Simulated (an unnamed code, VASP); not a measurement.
# FeCo (Wairauite): VASP beside the unnamed code

One calculation is typed for both programs; each brings its own data sets and cutoff. How far apart do they land? The cell comes out of the VASP series on this material, whose earlier steps may have relaxed, scaled or displaced it; both programs get it as it stands.

Main program and level: unnamed code; plane waves, with VASP 6.6.1 beside it; relaxation of cell and atoms at PBEsol with D3(BJ).

## (1) The structure

It takes space group Pm-3m (No. 221, cubic). The conventional cell has a = 2.776 Å, b = 2.776 Å, c = 2.776 Å, α = 90.00°, β = 90.00°, γ = 90.00°. Nearest to Co lie 8 Fe at 2.40 Å. Nearest to Fe lie 8 Co at 2.40 Å. Farther neighbours are not listed.

As a file:

```xyz
2
Lattice="2.7757 0.0000 0.0000 0.0000 2.7757 0.0000 0.0000 0.0000 2.7757" Properties=species:S:1:pos:R:3 pbc="T T T"
Co    0.0000    0.0000    0.0000
Fe    1.3878    1.3878    1.3878
```

## (2) VASP: relaxation of cell and atoms, PBEsol with D3(BJ)

The relaxed volume is the usual yardstick between codes: its relative difference is about their pressure difference at one cell divided by the bulk modulus.

Lines of VASP's logs that name or quote its potential files are left out.

INCAR

```
SYSTEM = FeCo
PREC = Accurate
ENCUT = 450
EDIFF = 1E-06
NELM = 100
ISMEAR = 1
SIGMA = 0.15
LREAL = .FALSE.
ALGO = Normal
GGA = PS
IVDW = 12
NBANDS = 18
ISPIN = 2
MAGMOM = 2 3
LASPH = .TRUE.
LMAXMIX = 4
LORBIT = 11
LWAVE = .FALSE.
LCHARG = .FALSE.
KPAR = 4
IBRION = 2
NSW = 50
ISIF = 3
EDIFFG = -0.006
```

POSCAR

```
FeCo
1.0
    2.7756660951      0.0000000000      0.0000000000
    0.0000000000      2.7756660951      0.0000000000
    0.0000000000      0.0000000000      2.7756660951
Co Fe
1 1
Direct
    0.0000000000      0.0000000000      0.0000000000
    0.5000000000      0.5000000000      0.5000000000
```

KPOINTS

```
Automatic mesh
0
Gamma
16 16 16
0 0 0
```

PAW data sets: Co and Fe (PBE family, release 64).

On the command line:

```sh
$ mpirun -np 4 vasp_std
```

Numbers of over 12 decimals in the logs are rounded to 6 here.

The program printed:

```text
[banner, memory and clock lines left out]
running    4 mpi-ranks, on    1 nodes
 distrk:  each k-point on    1 cores,    4 groups
 distr:  one band on    1 cores,    1 groups

 POSCAR found type information on POSCAR CoFe
 POSCAR found :  2 types and       2 ions
|                                                                             |
|               ----> ADVICE to this user running VASP <----                  |
|                                                                             |
|     You enforced a specific xc type in the INCAR file but a different       |
|     [... a line on the potential file left out ...]
|     I HOPE YOU KNOW WHAT YOU ARE DOING!                                     |
|                                                                             |

 LDA part: xc-table for (Slater+PW92), standard interpolation
 POSCAR, INCAR and KPOINTS ok, starting setup
 FFT: planning ... GRIDC
 FFT: planning ... GRID_SOFT
 FFT: planning ... GRID
 WAVECAR not read
 entering main loop
       N       E                     dE             d eps       ncg     rms          rms(c)
DAV:   1     0.734544621081E+02    0.73454E+02   -0.68781E+03 12520   0.111E+03
DAV:   2    -0.157758807461E+02   -0.89230E+02   -0.80412E+02 11994   0.210E+02
DAV:   3    -0.188076252764E+02   -0.30317E+01   -0.29438E+01 12850   0.505E+01
DAV:   4    -0.188517973570E+02   -0.44172E-01   -0.44140E-01 15334   0.507E+00
DAV:   5    -0.188527422521E+02   -0.94490E-03   -0.94482E-03 13336   0.641E-01    0.174E+01
DAV:   6    -0.169162795567E+02    0.19365E+01   -0.89044E+00 12666   0.596E+01    0.794E+00
DAV:   7    -0.171528450043E+02   -0.23657E+00   -0.30008E+00 14356   0.370E+01    0.110E+01
DAV:   8    -0.167383336794E+02    0.41451E+00   -0.22990E+00 14100   0.282E+01    0.460E+00
DAV:   9    -0.167158500767E+02    0.22484E-01   -0.69059E-02 17794   0.479E+00    0.203E+00
DAV:  10    -0.167009370337E+02    0.14913E-01   -0.66844E-03 18462   0.145E+00    0.420E-01
DAV:  11    -0.167008150750E+02    0.12196E-03   -0.83097E-04 16696   0.473E-01    0.174E-01
DAV:  12    -0.167008565582E+02   -0.41483E-04   -0.84550E-05 17132   0.158E-01    0.624E-02
DAV:  13    -0.167008518531E+02    0.47051E-05   -0.31847E-05 18394   0.110E-01    0.189E-02
DAV:  14    -0.167008521513E+02   -0.29817E-06   -0.48222E-06 10070   0.380E-02
   1 F= -.17439055E+02 E0= -.17439109E+02  d E =-.174391E+02  mag=     4.4007
 curvature:   0.00 expect dE= 0.000E+00 dE for cont linesearch  0.000E+00
 trial: gam= 0.00000 g(F)=  0.000E+00 g(S)=  0.160E-05 ort = 0.000E+00 (trialstep = 0.100E+01)
 search vector abs. value=  0.160E-05
 reached required accuracy - stopping structural energy minimisation
```

From OUTCAR (step 2):

```text
ion  position               nearest neighbor table
   1  0.000  0.000  0.000-   2 2.40   2 2.40   2 2.40   2 2.40   2 2.40   2 2.40   2 2.40   2 2.40

  LATTYP: Found a simple cubic cell.
 ALAT       =     2.7756660951

 Subroutine GETGRP returns: Found 48 space group operations
 (whereof 48 operations were pure point group operations)

The static configuration has the point symmetry O_h .

 Found    165 irreducible k-points:

   k-points           NKPTS =    165   k-points in BZ     NKDIM =    165   number of bands    NBANDS=     18

   dimension x,y,z NGX =    20 NGY =   20 NGZ =   20
   dimension x,y,z NGXF=    40 NGYF=   40 NGZF=   40

   ENCUT  =  450.0 eV  33.07 Ry    5.75 a.u.   4.80  4.80  4.80*2*pi/ulx,y,z

   NELECT =      17.0000    total number of electrons

 k-points in reciprocal lattice and weights: Automatic mesh
   0.00000000  0.00000000  0.00000000       0.000
   0.06250000  0.00000000  0.00000000       0.001
   0.12500000  0.00000000  0.00000000       0.001
   0.18750000  0.00000000  0.00000000       0.001
   0.25000000  0.00000000  0.00000000       0.001
   0.31250000  0.00000000  0.00000000       0.001
   0.37500000  0.00000000  0.00000000       0.001
   0.43750000  0.00000000  0.00000000       0.001
   0.50000000  0.00000000  0.00000000       0.001
[...]
0.50000000  0.50000000  0.43750000       0.001
   0.50000000  0.50000000  0.50000000       0.000

 average (electrostatic) potential at core
       1 -79.8838       2 -40.6605

 E-fermi :   8.8145

 spin component 1
 k-point     1 :       0.0000    0.0000    0.0000
  band No.  band energies     occupation
    ...
      7       6.9050      1.00000
      8       6.9050      1.00000
      9       8.0850      1.00000
     10       8.0850      1.00000
     11       8.0850      1.00000
     12      18.3473      0.00000
     13      18.3473      0.00000
     14      18.3473      0.00000
     15      24.2565      0.00000
     16      24.2565      0.00000
    ...

 k-point     2 :       0.0625    0.0000    0.0000
  band No.  band energies     occupation
    ...
      7       6.8679      1.00000
      8       6.9197      1.00000
      9       8.0149      1.00000
     10       8.0149      1.00000
     11       8.0603      1.00000
     12      17.7267      0.00000
     13      18.5062      0.00000
     14      18.5062      0.00000
     15      24.2806      0.00000
     16      24.7304      0.00000
    ...

 k-point     3 :       0.1250    0.0000    0.0000
  band No.  band energies     occupation
    ...
      7       6.7579      1.00000
      8       6.9627      1.00000
      9       7.8198      1.00000
     10       7.8198      1.00000
     11       7.9872      1.00000
     12      16.3314      0.00000
     13      18.9667      0.00000
     14      18.9667      0.00000
     15      24.3543      0.00000
     16      25.6015      0.00000
    ...

 k-point     4 :       0.1875    0.0000    0.0000
  band No.  band energies     occupation
    ...
      7       6.5785      1.00000
      8       7.0321      1.00000
      9       7.5375      1.00000
     10       7.5375      1.00000
     11       7.8689      1.00000
     12      14.6989      0.00000
     13      19.6889      0.00000
     14      19.6889      0.00000
     15      24.4812      0.00000
     16      26.2783      0.00000
    ...

 k-point     5 :       0.2500    0.0000    0.0000
  band No.  band energies     occupation
    ...
      7       6.3362      1.00000
      8       7.1272      1.00000
      9       7.2115      1.00000
     10       7.2115      1.00000
     11       7.7103      1.00000
     12      13.0605      0.00000
     13      20.6254      0.00000
     14      20.6254      0.00000
     15      24.6676      0.00000
     16      26.7236      0.00000
    ...

 k-point     6 :       0.3125    0.0000    0.0000
  band No.  band energies     occupation
    ...
      7       6.1436      1.00000
      8       6.8789      1.00000
      9       6.8789      1.00000
     10       7.2541      1.00000
     11       7.5181      1.00000
     12      11.5248     -0.00000
     13      21.7330      0.00000
     14      21.7330      0.00000
     15      24.9215      0.00000
     16      27.0906      0.00000
    ...

 Edisp (eV)   -0.73820

  Total       0.00470     0.00470     0.00470    -0.00000     0.00000    -0.00000
  in kB       0.35246     0.35246     0.35246    -0.00000     0.00000    -0.00000
  external pressure =        0.35 kB  Pullay stress =        0.00 kB

  energy-cutoff  :      450.00
  volume of cell :       21.38
      direct lattice vectors                 reciprocal lattice vectors
     2.775666095  0.000000000  0.000000000     0.360273882  0.000000000  0.000000000
     0.000000000  2.775666095  0.000000000     0.000000000  0.360273882  0.000000000
     0.000000000  0.000000000  2.775666095     0.000000000  0.000000000  0.360273882

 POSITION                                       TOTAL-FORCE (eV/Angst)
 -----------------------------------------------------------------------------------
      0.00000      0.00000      0.00000         0.000000      0.000000      0.000000
      1.38783      1.38783      1.38783         0.000000      0.000000      0.000000
 -----------------------------------------------------------------------------------
    total drift:                               -0.000000      0.000000     -0.000000

  FREE ENERGIE OF THE ION-ELECTRON SYSTEM (eV)
  ---------------------------------------------------
  free  energy   TOTEN  =       -17.4390549242 eV

  energy  without entropy=      -17.4392183224  energy(sigma->0) =      -17.43910939

 reached required accuracy - stopping structural energy minimisation

 total charge
# of ion       s       p       d       tot
------------------------------------------
    1        0.515   0.575   7.284   8.374
    2        0.505   0.594   6.219   7.317
--------------------------------------------------
tot          1.020   1.169  13.503  15.692

 magnetization (x)
# of ion       s       p       d       tot
------------------------------------------
    1       -0.009  -0.046   1.776   1.721
    2       -0.003  -0.040   2.703   2.660
--------------------------------------------------
tot         -0.012  -0.086   4.479   4.381

[... 6 further parts left out ...]
```

Dispersion corrections of this kind ignore metallic screening and tend to overbind metals.

[end of part 1 of 2]

[Lines on the potential files, build, host, timing and source positions are cut from VASP's logs without a mark.]

[Logs are printed without paths, hosts, clocks, repeated set-up lines and the standing remarks that a program may print on its own settings, such as how far it seeks lower states.]

[Hosts, paths, dates, database ids (printed as entryN), source tags and the programs' standing remarks are cut or masked in the printed files.]
